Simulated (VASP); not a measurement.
# CaMg (Pm-3m) in VASP: notebook

CaMg is run at these levels: r2SCAN; tasks: single point.

Everything below comes from runs of VASP 6.6.1. Logs are shortened: lines on timing, memory, paths and dates and some standing lists are left out, and cuts for length are marked.

## (1) The cell of the first run

It takes space group Pm-3m (No. 221, cubic). The conventional cell has a = 3.429 Å, b = 3.429 Å, c = 3.429 Å, α = 90.00°, β = 90.00°, γ = 90.00°. Within 3.9 Å of Ca (site symmetry m-3m) lie 8 Mg at 2.97 Å and 6 Ca at 3.43 Å. Mg (site symmetry m-3m) has 8 Ca at 2.97 Å and 6 Mg at 3.43 Å within 3.9 Å.

## (2) Single point, r2SCAN

Input file POSCAR:

```
CaMg
1.0
    3.4294555000      0.0000000000      0.0000000000
    0.0000000000      3.4294555000      0.0000000000
    0.0000000000      0.0000000000      3.4294555000
Ca Mg
1 1
Direct
    0.0000000000      0.0000000000      0.0000000000
    0.5000000000      0.5000000000      0.5000000000
```

Input file INCAR.step1:

```
SYSTEM = CaMg
PREC = Accurate
ENCUT = 520
ISMEAR = 0
SIGMA = 0.1
LREAL = .False.
LASPH = .True.
NELM = 100
NBANDS = 13
GGA = PE
ALGO = Normal
EDIFF = 1E-4
LWAVE = .True.
LCHARG = .False.
```

Input file INCAR.step2:

```
SYSTEM = CaMg
PREC = Accurate
ENCUT = 520
EDIFF = 1E-7
ISMEAR = 0
SIGMA = 0.1
LREAL = .False.
LASPH = .True.
NELM = 100
ALGO = Normal
ISIF = 2
LWAVE = .False.
LCHARG = .False.
METAGGA = R2SCAN
LMIXTAU = .True.
NBANDS = 13
ISTART = 1
```

Input file KPOINTS:

```
regular mesh
0
Gamma
  12 12 12
  0 0 0
```

Potentials or basis: VASP PAW PBE potentials, release 64 (Ca_sv, Mg).

Launch:

```sh
$ cat potpaw_PBE.64/Ca_sv/POTCAR potpaw_PBE.64/Mg/POTCAR > POTCAR
$ cp INCAR.step1 INCAR
$ mpirun -np 1 vasp_std > vasp.out
$ cp INCAR.step2 INCAR
$ mpirun -np 1 vasp_std > vasp.out
```

OUTCAR:

```text
SYSTEM = CaMg
   PREC = Accurate
   ENCUT = 520
   EDIFF = 1E-7
   ISMEAR = 0
   LREAL = .False.
   LASPH = .True.
   NELM = 100
   ISIF = 2
   METAGGA = R2SCAN
   ISTART = 1

 ion  position               nearest neighbor table
   1  0.000  0.000  0.000-   2 2.97   2 2.97   2 2.97   2 2.97   2 2.97   2 2.97   2 2.97   2 2.97

   2  0.500  0.500  0.500-   1 2.97   1 2.97   1 2.97   1 2.97   1 2.97   1 2.97   1 2.97   1 2.97

  LATTYP: Found a simple cubic cell.
 ALAT       =     3.4294555000

  Lattice vectors:

 A1 = (   3.4294555000,   0.0000000000,   0.0000000000)
 A2 = (   0.0000000000,   3.4294555000,   0.0000000000)
 A3 = (   0.0000000000,   0.0000000000,   3.4294555000)

Analysis of symmetry for initial positions (statically):
=====================================================================
 Subroutine PRICEL returns:
 Original cell was already a primitive cell.

 Routine SETGRP: Setting up the symmetry group for a
 simple cubic supercell.

 Subroutine GETGRP returns: Found 48 space group operations
 (whereof 48 operations were pure point group operations)
 out of a pool of 48 trial point group operations.

The static configuration has the point symmetry O_h .

Analysis of symmetry for dynamics (positions and initial velocities):
=====================================================================
 Subroutine PRICEL returns:
 Original cell was already a primitive cell.

 Routine SETGRP: Setting up the symmetry group for a
 simple cubic supercell.

 Subroutine GETGRP returns: Found 48 space group operations
 (whereof 48 operations were pure point group operations)
 out of a pool of 48 trial point group operations.

The dynamic configuration has the point symmetry O_h .

 Subroutine INISYM returns: Found 48 space group operations
 (whereof 48 operations are pure point group operations),
 and found     1 'primitive' translations

----------------------------------------------------------------------------------------

                                     Primitive cell

  volume of cell :      40.3344

  direct lattice vectors                    reciprocal lattice vectors
     3.429455500  0.000000000  0.000000000     0.291591479  0.000000000  0.000000000
     0.000000000  3.429455500  0.000000000     0.000000000  0.291591479  0.000000000
     0.000000000  0.000000000  3.429455500     0.000000000  0.000000000  0.291591479

  length of vectors
     3.429455500  3.429455500  3.429455500     0.291591479  0.291591479  0.291591479

  position of ions in fractional coordinates (direct lattice)
     0.000000000  0.000000000  0.000000000
     0.500000000  0.500000000  0.500000000

  ion indices of the primitive-cell ions
   primitive index   ion index
                 1           1
                 2           2

----------------------------------------------------------------------------------------

 KPOINTS: regular mesh

Automatic generation of k-mesh.
 Grid dimensions read from file:
 generate k-points for:   12   12   12

 Generating k-lattice:

  Cartesian coordinates                     Fractional coordinates (reciprocal lattice)
     0.024299290  0.000000000  0.000000000     0.083333333  0.000000000  0.000000000
     0.000000000  0.024299290  0.000000000     0.000000000  0.083333333  0.000000000
     0.000000000  0.000000000  0.024299290     0.000000000  0.000000000  0.083333333

  Length of vectors
     0.024299290  0.024299290  0.024299290

  Shift w.r.t. Gamma in fractional coordinates (k-lattice)
     0.000000000  0.000000000  0.000000000

 Subroutine IBZKPT returns following result:
 ===========================================

 Found     84 irreducible k-points:

 Following reciprocal coordinates:
            Coordinates               Weight
  0.000000  0.000000  0.000000      1.000000
  0.083333  0.000000  0.000000      6.000000
  0.166667  0.000000  0.000000      6.000000
  0.250000  0.000000  0.000000      6.000000
  0.333333  0.000000  0.000000      6.000000
  0.416667  0.000000  0.000000      6.000000
[... 16 lines left out ...]
  0.333333  0.333333  0.000000     12.000000
  0.416667  0.333333  0.000000     24.000000
 [... further k-points ...]
   k-points           NKPTS =     84   k-points in BZ     NKDIM =     84   number of bands    NBANDS=     13
   number of dos      NEDOS =    301   number of ions     NIONS =      2
   total plane-waves  NPLWV =  21952
   dimension x,y,z NGX =    28 NGY =   28 NGZ =   28
   dimension x,y,z NGXF=    56 NGYF=   56 NGZF=   56
   ions per type =               1   1
   NGX,Y,Z   is equivalent  to a cutoff of  13.57, 13.57, 13.57 a.u.
   NGXF,Y,Z  is equivalent  to a cutoff of  27.15, 27.15, 27.15 a.u.
 SYSTEM =  CaMg
   PREC   = accura    normal or accurate (medium, high low for compatibility)
   ISTART =      1    job   : 0-new  1-cont  2-samecut
   ICHARG =      0    charge: 1-file 2-atom 10-const
   ISPIN  =      1    spin polarized calculation?
   LNONCOLLINEAR =      F non collinear calculations
   LSORBIT =      F    spin-orbit coupling
   LASPH  =      T    aspherical Exc in radial PAW
   ENCUT  =  520.0 eV  38.22 Ry    6.18 a.u.   6.38  6.38  6.38*2*pi/ulx,y,z
   NELM   =    100;   NELMIN=  2; NELMDL=  0     # of ELM steps
   EDIFF  = 0.1E-06   stopping-criterion for ELM
   LREAL  =      F    real-space projection
   EDIFFG = 0.1E-05   stopping-criterion for IOM
   NSW    =      0    number of steps for IOM
   IBRION =     -1    ionic relax: 0-MD 1-quasi-New 2-CG
   NFREE  =      0    steps in history (QN), initial steepest desc. (CG)
   ISIF   =      2    stress and relaxation
   ISYM   =      2    0-nonsym 1-usesym 2-fastsym
   POTIM  = 0.5000    time-step for ionic-motion
   TEBEG  =    0.0;   TEEND  =   0.0 temperature during run
   PSTRESS=    0.0 pullay stress
   NELECT =      12.0000    total number of electrons
   NUPDOWN=      -1.0000    fix difference up-down
   EMIN   =  10.00;   EMAX   =-10.00  energy-range for DOS
   EFERMI =   0.00;   METHOD = LEGACY
   ISMEAR =     0;   SIGMA  =   0.10  broadening in eV -4-tet -1-fermi 0-gaus
   EFERMI_NEDOS =   21; number of points for ismear=-14 and -15
   IALGO  =     38    algorithm
   IMIX   =      4    mixing-type and parameters
     AMIX     =   0.40;   BMIX     =  1.00
     AMIX_MAG =   1.60;   BMIX_MAG =  1.00
  volume/ion in A,a.u.               =      20.17       136.09
  Fermi-wavevector in a.u.,A,eV,Ry     =   1.092891  2.065264 16.250937  1.194410
  Thomas-Fermi vector in A             =   2.229165
   LORBIT       =      0    0 simple, 1 ext, 2 COOP (PROOUT), +10 PAW based schemes
   METAGGA = R2SCAN    functional components
   LHFCALC =     F    Hartree Fock is set to
   AEXX    =    0.0000 exact exchange contribution
   IVDW    =     0    specifies the selected vdW correction
   LEPSILON=     F    determine dielectric tensor
   LRPA    =     F    only Hartree local field effects (RPA)
 non-spin polarized calculation
 Gauss-broadening in eV      SIGMA  =   0.10
  energy-cutoff  :      520.00
  volume of cell :       40.33
 maximum number of plane-waves:      1108
 NGX is ok and might be reduce to    28
   NGX = 13   NGY = 13   NGZ = 13

 number of electron      12.0000002 magnetization

 Free energy of the ion-electron system (eV)
  ---------------------------------------------------
  ext. energy  EPLUGINS =         0.00000000
  ---------------------------------------------------
  free energy    TOTEN  =       -10.06445550 eV

  energy without entropy =      -10.05603916  energy(sigma->0) =      -10.06024733

 E-fermi :   4.4446     XC(G=0): -10.2823

 val. band max:        4.4263973313   @ k =   0.3333   0.3333   0.2500
 cond. band min:       4.4502795428   @ k =   0.4167   0.3333   0.2500
 fundamental gap:      0.0238822115
 Fermi energy:         4.4446273907

 k-point     1 :       0.0000    0.0000    0.0000
  band No.  band energies     occupation
      1     -37.7469      2.00000
      2     -17.8447      2.00000
      3     -17.8447      2.00000
      4     -17.8447      2.00000
      5      -2.1001      2.00000
      6       5.2049      0.00000
      7       5.2049      0.00000
      8       9.9504      0.00000
      9       9.9504      0.00000
     10       9.9504      0.00000
     11      10.8614      0.00000
     12      10.8614      0.00000
     13      10.8614      0.00000

 k-point     2 :       0.0833    0.0000    0.0000
  band No.  band energies     occupation
      1     -37.7449      2.00000
      2     -17.8691      2.00000
      3     -17.8425      2.00000
      4     -17.8425      2.00000
      5      -1.9882      2.00000
      6       5.1307      0.00000
      7       5.2698      0.00000
      8       9.5149      0.00000
      9       9.5149      0.00000
     10       9.9712      0.00000
     11      10.6394      0.00000
     12      11.3409      0.00000
     13      11.3409      0.00000

 k-point     3 :       0.1667    0.0000    0.0000
  band No.  band energies     occupation
      1     -37.7394      2.00000
      2     -17.9351      2.00000
      3     -17.8366      2.00000
      4     -17.8366      2.00000
      5      -1.6593      2.00000
      6       4.8415      0.00000
      7       5.4586      0.00000
      8       8.8803      0.00000
      9       8.8803      0.00000
     10      10.0289      0.00000
     11      10.3107      0.00000
     12      12.1131      0.00000
     13      12.1131      0.00000
[... 305 lines left out ...]
 k-point    23 :       0.3333    0.3333    0.0000
  band No.  band energies     occupation
      1     -37.7026      2.00000
      2     -18.0759      2.00000
      3     -18.0627      2.00000
      4     -17.7963      2.00000
      5       0.8744      2.00000
      6       4.0272      2.00000
      7       4.6371      0.00650
      8       6.8839      0.00000
      9       8.2108      0.00000
     10       8.5849      0.00000
     11      11.0063      0.00000
     12      12.0348      0.00000
     13      13.8239      0.00000

 k-point    24 :       0.4167    0.3333    0.0000
  band No.  band energies     occupation
      1     -37.6973      2.00000
      2     -18.1285      2.00000
      3     -18.0589      2.00000
      4     -17.7904      2.00000
      5       1.4326      2.00000
      6       3.4782      2.00000
      7       4.8839      0.00000
      8       6.5169      0.00000
      9       8.0887      0.00000
     10       8.5529      0.00000
     11      11.1187      0.00000
     12      12.2732      0.00000
     13      13.7694      0.00000

 [... further k-points ...]

------------------------ aborting loop because EDIFF is reached ----------------------------------------

  FORCE on cell =-STRESS in cart. coord.  units (eV):
  Direction    XX          YY          ZZ          XY          YZ          ZX
  --------------------------------------------------------------------------------------
  -------------------------------------------------------------------------------------
  Total        6.3196647      6.3196647      6.3196647      0.0000000     -0.0000000      0.0000000
  in kB      251.0320095    251.0320095    251.0320095      0.0000000     -0.0000000      0.0000000
  external PRESSURE =     251.0320095 kB  Pullay stress =       0.0000000 kB

 VOLUME and BASIS-vectors are now :
 -----------------------------------------------------------------------------
  energy-cutoff  :      520.00
  volume of cell :       40.33
      direct lattice vectors                 reciprocal lattice vectors
     3.429455500  0.000000000  0.000000000     0.291591479  0.000000000  0.000000000
     0.000000000  3.429455500  0.000000000     0.000000000  0.291591479  0.000000000
     0.000000000  0.000000000  3.429455500     0.000000000  0.000000000  0.291591479

 POSITION                                       TOTAL-FORCE (eV/Angst)
 -----------------------------------------------------------------------------------
      0.00000      0.00000      0.00000         0.000000      0.000000      0.000000
      1.71473      1.71473      1.71473         0.000000      0.000000      0.000000
 -----------------------------------------------------------------------------------
    total drift:                               -0.000000     -0.000000     -0.000000

  FREE ENERGIE OF THE ION-ELECTRON SYSTEM (eV)
  ---------------------------------------------------
  free  energy   TOTEN  =       -10.0644555010 eV

  energy  without entropy=      -10.0560391599  energy(sigma->0) =      -10.06024733
```

Wall time 1.9 min (1 thread of AMD EPYC 9R45 (Zen 5), shared host); peak memory 0.17 GiB.

Results:

```yaml
Free_energy: -10.0645 eV
Pressure: 25.1 GPa
Band_gap_on_the_k_mesh: zero (bands 6 and 7 overlap by 1.68 eV)
```

Caveat: the cell stands under pressure; the PAW data sets were made with another functional, which shifts forces and pressure a little.

(Continued in part 2 of 2.)

The gap in the log of VASP goes by the Fermi energy; the results here count the filled bands.